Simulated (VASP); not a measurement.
# CaMg (Pm-3m) in VASP: a series of runs

Runs on CaMg. Level: r2SCAN. Tasks: single point.

All numbers are computed with VASP 6.6.1; they aren't measurements. Logs are shortened: lines on timing, memory, paths and dates and some standing lists are left out, and cuts for length are marked.

### Step 1. The cell of the first run

The structure is cubic, space group Pm-3m (No. 221). The conventional cell has a = 4.009 Å, b = 4.009 Å, c = 4.009 Å, α = 90.00°, β = 90.00°, γ = 90.00°. Ca (site symmetry m-3m) has 8 Mg at 3.47 Å and 6 Ca at 4.01 Å within 4.6 Å. Mg (site symmetry m-3m) has 8 Ca at 3.47 Å and 6 Mg at 4.01 Å within 4.6 Å.

### Step 2. Single point, r2SCAN (volume scaled by 1.03)

File POSCAR:

```
CaMg
1.0
    4.0090572189      0.0000000000      0.0000000000
    0.0000000000      4.0090572189      0.0000000000
    0.0000000000      0.0000000000      4.0090572189
Ca Mg
1 1
Direct
    0.0000000000      0.0000000000      0.0000000000
    0.5000000000      0.5000000000      0.5000000000
```

File INCAR.step1:

```
SYSTEM = CaMg
PREC = Accurate ; ENCUT = 520
ISMEAR = 0 ; SIGMA = 0.1
LREAL = .FALSE. ; LASPH = .TRUE.
NELM = 100 ; NBANDS = 13
GGA = PE ; ALGO = Normal
EDIFF = 1E-4 ; LWAVE = .TRUE.
LCHARG = .FALSE.
```

File INCAR.step2:

```
SYSTEM = CaMg
PREC = Accurate ; ENCUT = 520
EDIFF = 1E-6 ; ISMEAR = 0
SIGMA = 0.1 ; LREAL = .FALSE.
LASPH = .TRUE. ; NELM = 100
ALGO = Normal ; ISIF = 2
LWAVE = .FALSE. ; LCHARG = .TRUE.
METAGGA = R2SCAN ; LMIXTAU = .TRUE.
LELF = .TRUE. ; LVHAR = .TRUE.
NBANDS = 13 ; ISTART = 1
```

File KPOINTS:

```
regular mesh
0
G
  10 10 10
  0 0 0
```

Potentials or basis: VASP PAW PBE potentials, release 64 (Ca_sv, Mg).

Run with:

```console
> cat potpaw_PBE.64/Ca_sv/POTCAR potpaw_PBE.64/Mg/POTCAR > POTCAR
> cp INCAR.step1 INCAR
> mpirun -np 1 vasp_std > vasp.out
> cp INCAR.step2 INCAR
> mpirun -np 1 vasp_std > vasp.out
```

OUTCAR:

```text
SYSTEM = CaMg
   PREC = Accurate
   ENCUT = 520
   EDIFF = 1E-6
   ISMEAR = 0
   LREAL = .FALSE.
   LASPH = .TRUE.
   NELM = 100
   ISIF = 2
   METAGGA = R2SCAN
   ISTART = 1

 ion  position               nearest neighbor table
   1  0.000  0.000  0.000-
   2  0.500  0.500  0.500-

  LATTYP: Found a simple cubic cell.
 ALAT       =     4.0090572189

  Lattice vectors:

 A1 = (   4.0090572189,   0.0000000000,   0.0000000000)
 A2 = (   0.0000000000,   4.0090572189,   0.0000000000)
 A3 = (   0.0000000000,   0.0000000000,   4.0090572189)

Analysis of symmetry for initial positions (statically):
=====================================================================
 Subroutine PRICEL returns:
 Original cell was already a primitive cell.

 Routine SETGRP: Setting up the symmetry group for a
 simple cubic supercell.

 Subroutine GETGRP returns: Found 48 space group operations
 (whereof 48 operations were pure point group operations)
 out of a pool of 48 trial point group operations.

The static configuration has the point symmetry O_h .

Analysis of symmetry for dynamics (positions and initial velocities):
=====================================================================
 Subroutine PRICEL returns:
 Original cell was already a primitive cell.

 Routine SETGRP: Setting up the symmetry group for a
 simple cubic supercell.

 Subroutine GETGRP returns: Found 48 space group operations
 (whereof 48 operations were pure point group operations)
 out of a pool of 48 trial point group operations.

The dynamic configuration has the point symmetry O_h .

 Subroutine INISYM returns: Found 48 space group operations
 (whereof 48 operations are pure point group operations),
 and found     1 'primitive' translations

----------------------------------------------------------------------------------------

                                     Primitive cell

  volume of cell :      64.4357

  direct lattice vectors                    reciprocal lattice vectors
     4.009057219  0.000000000  0.000000000     0.249435203  0.000000000  0.000000000
     0.000000000  4.009057219  0.000000000     0.000000000  0.249435203  0.000000000
     0.000000000  0.000000000  4.009057219     0.000000000  0.000000000  0.249435203

  length of vectors
     4.009057219  4.009057219  4.009057219     0.249435203  0.249435203  0.249435203

  position of ions in fractional coordinates (direct lattice)
     0.000000000  0.000000000  0.000000000
     0.500000000  0.500000000  0.500000000

  ion indices of the primitive-cell ions
   primitive index   ion index
                 1           1
                 2           2

----------------------------------------------------------------------------------------

 KPOINTS: regular mesh

Automatic generation of k-mesh.
 Grid dimensions read from file:
 generate k-points for:   10   10   10

 Generating k-lattice:

  Cartesian coordinates                     Fractional coordinates (reciprocal lattice)
     0.024943520  0.000000000  0.000000000     0.100000000  0.000000000  0.000000000
     0.000000000  0.024943520  0.000000000     0.000000000  0.100000000  0.000000000
     0.000000000  0.000000000  0.024943520     0.000000000  0.000000000  0.100000000

  Length of vectors
     0.024943520  0.024943520  0.024943520

  Shift w.r.t. Gamma in fractional coordinates (k-lattice)
     0.000000000  0.000000000  0.000000000

 Subroutine IBZKPT returns following result:
 ===========================================

 Found     56 irreducible k-points:

 Following reciprocal coordinates:
            Coordinates               Weight
  0.000000  0.000000  0.000000      1.000000
  0.100000  0.000000  0.000000      6.000000
  0.200000  0.000000  0.000000      6.000000
  0.300000  0.000000  0.000000      6.000000
  0.400000  0.000000  0.000000      6.000000
  0.500000  0.000000  0.000000      3.000000
[... 16 lines left out ...]
  0.200000  0.100000  0.100000     24.000000
  0.300000  0.100000  0.100000     24.000000
 [... further k-points ...]
   k-points           NKPTS =     56   k-points in BZ     NKDIM =     56   number of bands    NBANDS=     13
   number of dos      NEDOS =    301   number of ions     NIONS =      2
   total plane-waves  NPLWV =  27000
   dimension x,y,z NGX =    30 NGY =   30 NGZ =   30
   dimension x,y,z NGXF=    60 NGYF=   60 NGZF=   60
   ions per type =               1   1
   NGX,Y,Z   is equivalent  to a cutoff of  12.44, 12.44, 12.44 a.u.
   NGXF,Y,Z  is equivalent  to a cutoff of  24.88, 24.88, 24.88 a.u.
 SYSTEM =  CaMg
   PREC   = accura    normal or accurate (medium, high low for compatibility)
   ISTART =      1    job   : 0-new  1-cont  2-samecut
   ICHARG =      0    charge: 1-file 2-atom 10-const
   ISPIN  =      1    spin polarized calculation?
   LNONCOLLINEAR =      F non collinear calculations
   LSORBIT =      F    spin-orbit coupling
   LASPH  =      T    aspherical Exc in radial PAW
   ENCUT  =  520.0 eV  38.22 Ry    6.18 a.u.   7.45  7.45  7.45*2*pi/ulx,y,z
   NELM   =    100;   NELMIN=  2; NELMDL=  0     # of ELM steps
   EDIFF  = 0.1E-05   stopping-criterion for ELM
   LREAL  =      F    real-space projection
   EDIFFG = 0.1E-04   stopping-criterion for IOM
   NSW    =      0    number of steps for IOM
   IBRION =     -1    ionic relax: 0-MD 1-quasi-New 2-CG
   NFREE  =      0    steps in history (QN), initial steepest desc. (CG)
   ISIF   =      2    stress and relaxation
   ISYM   =      2    0-nonsym 1-usesym 2-fastsym
   POTIM  = 0.5000    time-step for ionic-motion
   TEBEG  =    0.0;   TEEND  =   0.0 temperature during run
   PSTRESS=    0.0 pullay stress
   NELECT =      12.0000    total number of electrons
   NUPDOWN=      -1.0000    fix difference up-down
   EMIN   =  10.00;   EMAX   =-10.00  energy-range for DOS
   EFERMI =   0.00;   METHOD = LEGACY
   ISMEAR =     0;   SIGMA  =   0.10  broadening in eV -4-tet -1-fermi 0-gaus
   EFERMI_NEDOS =   21; number of points for ismear=-14 and -15
   IALGO  =     38    algorithm
   IMIX   =      4    mixing-type and parameters
     AMIX     =   0.40;   BMIX     =  1.00
     AMIX_MAG =   1.60;   BMIX_MAG =  1.00
  volume/ion in A,a.u.               =      32.22       217.42
  Fermi-wavevector in a.u.,A,eV,Ry     =   0.934888  1.766682 11.891708  0.874016
  Thomas-Fermi vector in A             =   2.061739
   LORBIT       =      0    0 simple, 1 ext, 2 COOP (PROOUT), +10 PAW based schemes
   METAGGA = R2SCAN    functional components
   LHFCALC =     F    Hartree Fock is set to
   AEXX    =    0.0000 exact exchange contribution
   IVDW    =     0    specifies the selected vdW correction
   LEPSILON=     F    determine dielectric tensor
   LRPA    =     F    only Hartree local field effects (RPA)
 non-spin polarized calculation
 Gauss-broadening in eV      SIGMA  =   0.10
  energy-cutoff  :      520.00
  volume of cell :       64.44
 maximum number of plane-waves:      1763
 NGX is ok and might be reduce to    30
   NGX = 15   NGY = 15   NGZ = 15

 number of electron      11.9999995 magnetization

 Free energy of the ion-electron system (eV)
  ---------------------------------------------------
  ext. energy  EPLUGINS =         0.00000000
  ---------------------------------------------------
  free energy    TOTEN  =       -11.33653628 eV

  energy without entropy =      -11.32587462  energy(sigma->0) =      -11.33120545

 E-fermi :   2.0201     XC(G=0):  -8.5613

 val. band max:        2.0196919123   @ k =   0.5000   0.4000   0.2000
 cond. band min:       2.0302510617   @ k =   0.3000   0.3000   0.0000
 fundamental gap:      0.0105591494
 Fermi energy:         2.0201083959

 k-point     1 :       0.0000    0.0000    0.0000
  band No.  band energies     occupation
      1     -41.3012      2.00000
      2     -21.3932      2.00000
      3     -21.3932      2.00000
      4     -21.3932      2.00000
      5      -3.3210      2.00000
      6       3.2760      0.00000
      7       3.2760      0.00000
      8       6.2112      0.00000
      9       6.2112      0.00000
     10       6.2112      0.00000
     11       6.2188      0.00000
     12       6.2188      0.00000
     13       6.2188      0.00000

 k-point     2 :       0.1000    0.0000    0.0000
  band No.  band energies     occupation
      1     -41.3008      2.00000
      2     -21.3994      2.00000
      3     -21.3926      2.00000
      4     -21.3926      2.00000
      5      -3.2136      2.00000
      6       3.0508      0.00000
      7       3.3377      0.00000
      8       5.6780      0.00000
      9       5.6780      0.00000
     10       6.0319      0.00000
     11       6.2351      0.00000
     12       6.8222      0.00000
     13       6.8222      0.00000

 k-point     3 :       0.2000    0.0000    0.0000
  band No.  band energies     occupation
      1     -41.3000      2.00000
      2     -21.4157      2.00000
      3     -21.3912      2.00000
      4     -21.3912      2.00000
      5      -2.8952      2.00000
      6       2.3468      0.00000
      7       3.5120      0.00000
      8       5.2285      0.00000
      9       5.2285      0.00000
     10       5.9720      0.00000
     11       6.2786      0.00000
     12       7.4906      0.00000
     13       7.4906      0.00000
[... 305 lines left out ...]
 k-point    23 :       0.2000    0.1000    0.1000
  band No.  band energies     occupation
      1     -41.2993      2.00000
      2     -21.4144      2.00000
      3     -21.3970      2.00000
      4     -21.3965      2.00000
      5      -2.6882      2.00000
      6       2.4715      0.00000
      7       3.2462      0.00000
      8       4.6345      0.00000
      9       5.1894      0.00000
     10       5.8057      0.00000
     11       6.5736      0.00000
     12       7.4419      0.00000
     13       7.4627      0.00000

 k-point    24 :       0.3000    0.1000    0.1000
  band No.  band energies     occupation
      1     -41.2982      2.00000
      2     -21.4343      2.00000
      3     -21.3951      2.00000
      4     -21.3947      2.00000
      5      -2.1809      2.00000
      6       1.4949      2.00000
      7       3.4997      0.00000
      8       4.6009      0.00000
      9       4.7784      0.00000
     10       5.9196      0.00000
     11       6.5543      0.00000
     12       7.8968      0.00000
     13       8.0614      0.00000

 [... further k-points ...]

------------------------ aborting loop because EDIFF is reached ----------------------------------------

  FORCE on cell =-STRESS in cart. coord.  units (eV):
  Direction    XX          YY          ZZ          XY          YZ          ZX
  --------------------------------------------------------------------------------------
  -------------------------------------------------------------------------------------
  Total       -0.2845431     -0.2845431     -0.2845431      0.0000000      0.0000000     -0.0000000
  in kB       -7.0750888     -7.0750888     -7.0750888      0.0000000      0.0000000     -0.0000000
  external PRESSURE =      -7.0750888 kB  Pullay stress =       0.0000000 kB

 VOLUME and BASIS-vectors are now :
 -----------------------------------------------------------------------------
  energy-cutoff  :      520.00
  volume of cell :       64.44
      direct lattice vectors                 reciprocal lattice vectors
     4.009057219  0.000000000  0.000000000     0.249435203  0.000000000  0.000000000
     0.000000000  4.009057219  0.000000000     0.000000000  0.249435203  0.000000000
     0.000000000  0.000000000  4.009057219     0.000000000  0.000000000  0.249435203

 POSITION                                       TOTAL-FORCE (eV/Angst)
 -----------------------------------------------------------------------------------
      0.00000      0.00000      0.00000         0.000000      0.000000      0.000000
      2.00453      2.00453      2.00453         0.000000      0.000000      0.000000
 -----------------------------------------------------------------------------------
    total drift:                                0.000000     -0.000000     -0.000000

  FREE ENERGIE OF THE ION-ELECTRON SYSTEM (eV)
  ---------------------------------------------------
  free  energy   TOTEN  =       -11.3365362834 eV

  energy  without entropy=      -11.3258746173  energy(sigma->0) =      -11.33120545
```

It took 82 s on 1 thread of Intel Xeon Platinum 8488C (Sapphire Rapids), shared host; peak memory 0.2 GiB.

Results:

* Free energy: -11.3365 eV
* Pressure: -0.7 GPa
* Band gap on the k mesh: zero (band 6 reaches 3.28 eV, above the bottom of band 7 at 1.61 eV)

Caveat: the cell differs from its parent crystal (volume scaled by 1.03); the PAW data sets were made with another functional, which shifts forces and pressure a little.

### Step 3. Single point, r2SCAN

This run uses another cell than the first one, of 31.28 Å³/atom, 0.971 times its volume.

File POSCAR:

```
CaMg
1.0
    3.9697502051      0.0000000000      0.0000000000
    0.0000000000      3.9697502051      0.0000000000
    0.0000000000      0.0000000000      3.9697502051
Ca Mg
1 1
Direct
    0.0000000000      0.0000000000      0.0000000000
    0.5000000000      0.5000000000      0.5000000000
```

File INCAR.step1:

```
PREC = Accurate
ENCUT = 520
ISMEAR = 0
SIGMA = 0.1
LREAL = F
LASPH = T
NELM = 100
NBANDS = 13
GGA = PE
ALGO = Normal
EDIFF = 1E-4
LWAVE = T
LCHARG = F
```

File INCAR.step2:

```
PREC = Accurate
ENCUT = 520
EDIFF = 1E-6
ISMEAR = 0
SIGMA = 0.1
LREAL = F
LASPH = T
NELM = 100
ALGO = Normal
ISIF = 2
LWAVE = F
LCHARG = F
METAGGA = R2SCAN
LMIXTAU = T
NBANDS = 13
ISTART = 1
```

File KPOINTS:

```
Automatic mesh
0
Gamma
  10 10 10
```

Potentials or basis: VASP PAW PBE potentials, release 64 (Ca_sv, Mg).

Run with:

```console
> cat potpaw_PBE.64/Ca_sv/POTCAR potpaw_PBE.64/Mg/POTCAR > POTCAR
> cp INCAR.step1 INCAR
> mpirun -np 1 vasp_std > vasp.out
> cp INCAR.step2 INCAR
> mpirun -np 1 vasp_std > vasp.out
```

It took 68 s on 1 thread of Intel Xeon 6975P-C (Granite Rapids), shared host; peak memory 0.2 GiB.

Results (log left out):

| Quantity | Value |
| --- | --- |
| Free energy | -11.3401 eV |
| Pressure | 0.0 GPa |
| Band gap on the k mesh | zero (band 6 reaches 3.39 eV, above the bottom of band 7 at 1.75 eV) |

Levels at points of the mesh, in eV from the Fermi level:
```csv
k point,band 4,band 5,band 6,band 7,band 8,band 9
"(0.00, 0.00, 0.00)",-23.33,-5.41,1.25,1.25,4.29,4.29
"(0.50, 0.00, 0.00)",-23.32,-3.10,-2.53,2.11,2.62,2.62
"(0.50, 0.50, 0.00)",-23.32,-1.86,-0.40,-0.40,0.52,3.24
"(0.50, 0.50, 0.50)",-23.38,-0.26,-0.26,-0.26,1.74,2.87
```

Caveat: the PAW data sets were made with another functional, which shifts forces and pressure a little.
